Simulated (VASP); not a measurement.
Input of a VASP 6.6.1 run:

The input INCAR:

```
SYSTEM = ZrZn
PREC     = Accurate       ! precision mode
ENCUT    = 520            ! plane-wave cutoff, eV
EDIFF    = 1E-6           ! SCF threshold, eV
ISMEAR   = 1              ! smearing method
SIGMA    = 0.1            ! smearing width, eV
LREAL    = .FALSE.        ! projectors in reciprocal space
LASPH    = .TRUE.         ! aspherical terms in the spheres
NELM     = 60             ! most SCF steps
ALGO     = Normal         ! electronic algorithm
ISIF     = 2              ! what is computed and relaxed
LWAVE    = .FALSE.        ! write WAVECAR
LCHARG   = .FALSE.        ! write CHGCAR
MAGMOM   = 0 0 0 0 0 0    ! initial moments
LORBIT   = 11             ! projections on sites
LSORBIT  = .TRUE.         ! spin-orbit coupling
GGA_COMPAT= .FALSE.      
LMAXMIX  = 4              ! l up to which the mixer works
GGA      = RP             ! functional
```

The input KPOINTS:

```
Automatic mesh
0
G
  6 6 6
  0 0 0
```

The input POSCAR:

```
ZrZn
1.0
    3.3232991800      0.0000000000      0.0000000000
    0.0000000000      3.3232991800      0.0000000000
    0.0000000000      0.0000000000      3.3232991800
Zr Zn
1 1
Direct
    0.5000000000      0.5000000000      0.5000000000
    0.0000000000      0.0000000000      0.0000000000
```

Potentials or basis: VASP PAW PBE potentials, release 64 (Zr_sv, Zn).

Command:

```sh
$ cat potpaw_PBE.64/Zr_sv/POTCAR potpaw_PBE.64/Zn/POTCAR > POTCAR
$ mpirun -np 1 vasp_ncl > vasp.out
```

**Question.** What does it give for the pressure?

**Answer.** 4.4 GPa.

Caveat: the PAW data sets were made with another functional, which shifts forces and pressure a little.

The RPBE single point with spin-orbit coupling behind this (2 atoms in its input) took 78 s of wall time on one MPI rank of Intel Xeon Platinum 8375C (Ice Lake). The host was shared, so the time is rough.
